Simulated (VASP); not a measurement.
TaNi3, 16 atoms in the cell. The structure is monoclinic, space group P2_1/m (No. 11). Conventional cell: a = 4.547 Å, b = 5.129 Å, c = 8.650 Å, α = 90.00°, β = 100.86°, γ = 90.00°. Ta (site symmetry m) is surrounded by 12 Ni at 2.57 to 2.65 Å. Ta (site symmetry m) is surrounded by 12 Ni at 2.56 to 2.63 Å. Around Ni (site symmetry 1) lie 8 Ni at 2.55 to 2.63 Å and 4 Ta at 2.60 to 2.65 Å. Ni (site symmetry 1) is surrounded by 8 Ni at 2.54 to 2.68 Å and 4 Ta at 2.59 to 2.62 Å. Around Ni (site symmetry m) lie 4 Ta at 2.56 to 2.61 Å and 8 Ni at 2.58 to 2.63 Å. Ni (site symmetry m) has 8 Ni at 2.55 to 2.68 Å and 4 Ta at 2.57 to 2.60 Å as nearest neighbours. The cell comes from a database or a generator and needn't be the stable form of this composition.

```yaml
Program: VASP 6.6.1
Task: single point
Functional: PBE
Potentials_or_basis: VASP PAW PBE potentials, release 64 (Ta_pv, Ni)
Cutoff: 520 eV
k_mesh: 4 × 4 × 2
Occupations: gaussian, width 0.1 eV
Spin: no spin polarisation
Dipole_correction: no
Further_INCAR_settings: LREAL = Auto; ALGO = Fast; EDIFF = 1e-06; NBANDS = 96
```

Potentials or basis: VASP PAW PBE potentials, release 64 (Ta_pv, Ni).

Launch:

```sh
$ cat potpaw_PBE.64/Ta_pv/POTCAR potpaw_PBE.64/Ni/POTCAR > POTCAR
$ mpirun -np 1 vasp_std > vasp.out
```

Hardware: 1 thread of Intel(R) Xeon(R) Platinum 8488C (Sapphire Rapids), with other jobs on the host.

Estimate the wall time of this run.

Run time: 13 min on 1 thread of Intel(R) Xeon(R) Platinum 8488C (Sapphire Rapids) (shared host), peak memory 0.42 GiB. Counts: scf iterations 22, k points 18.
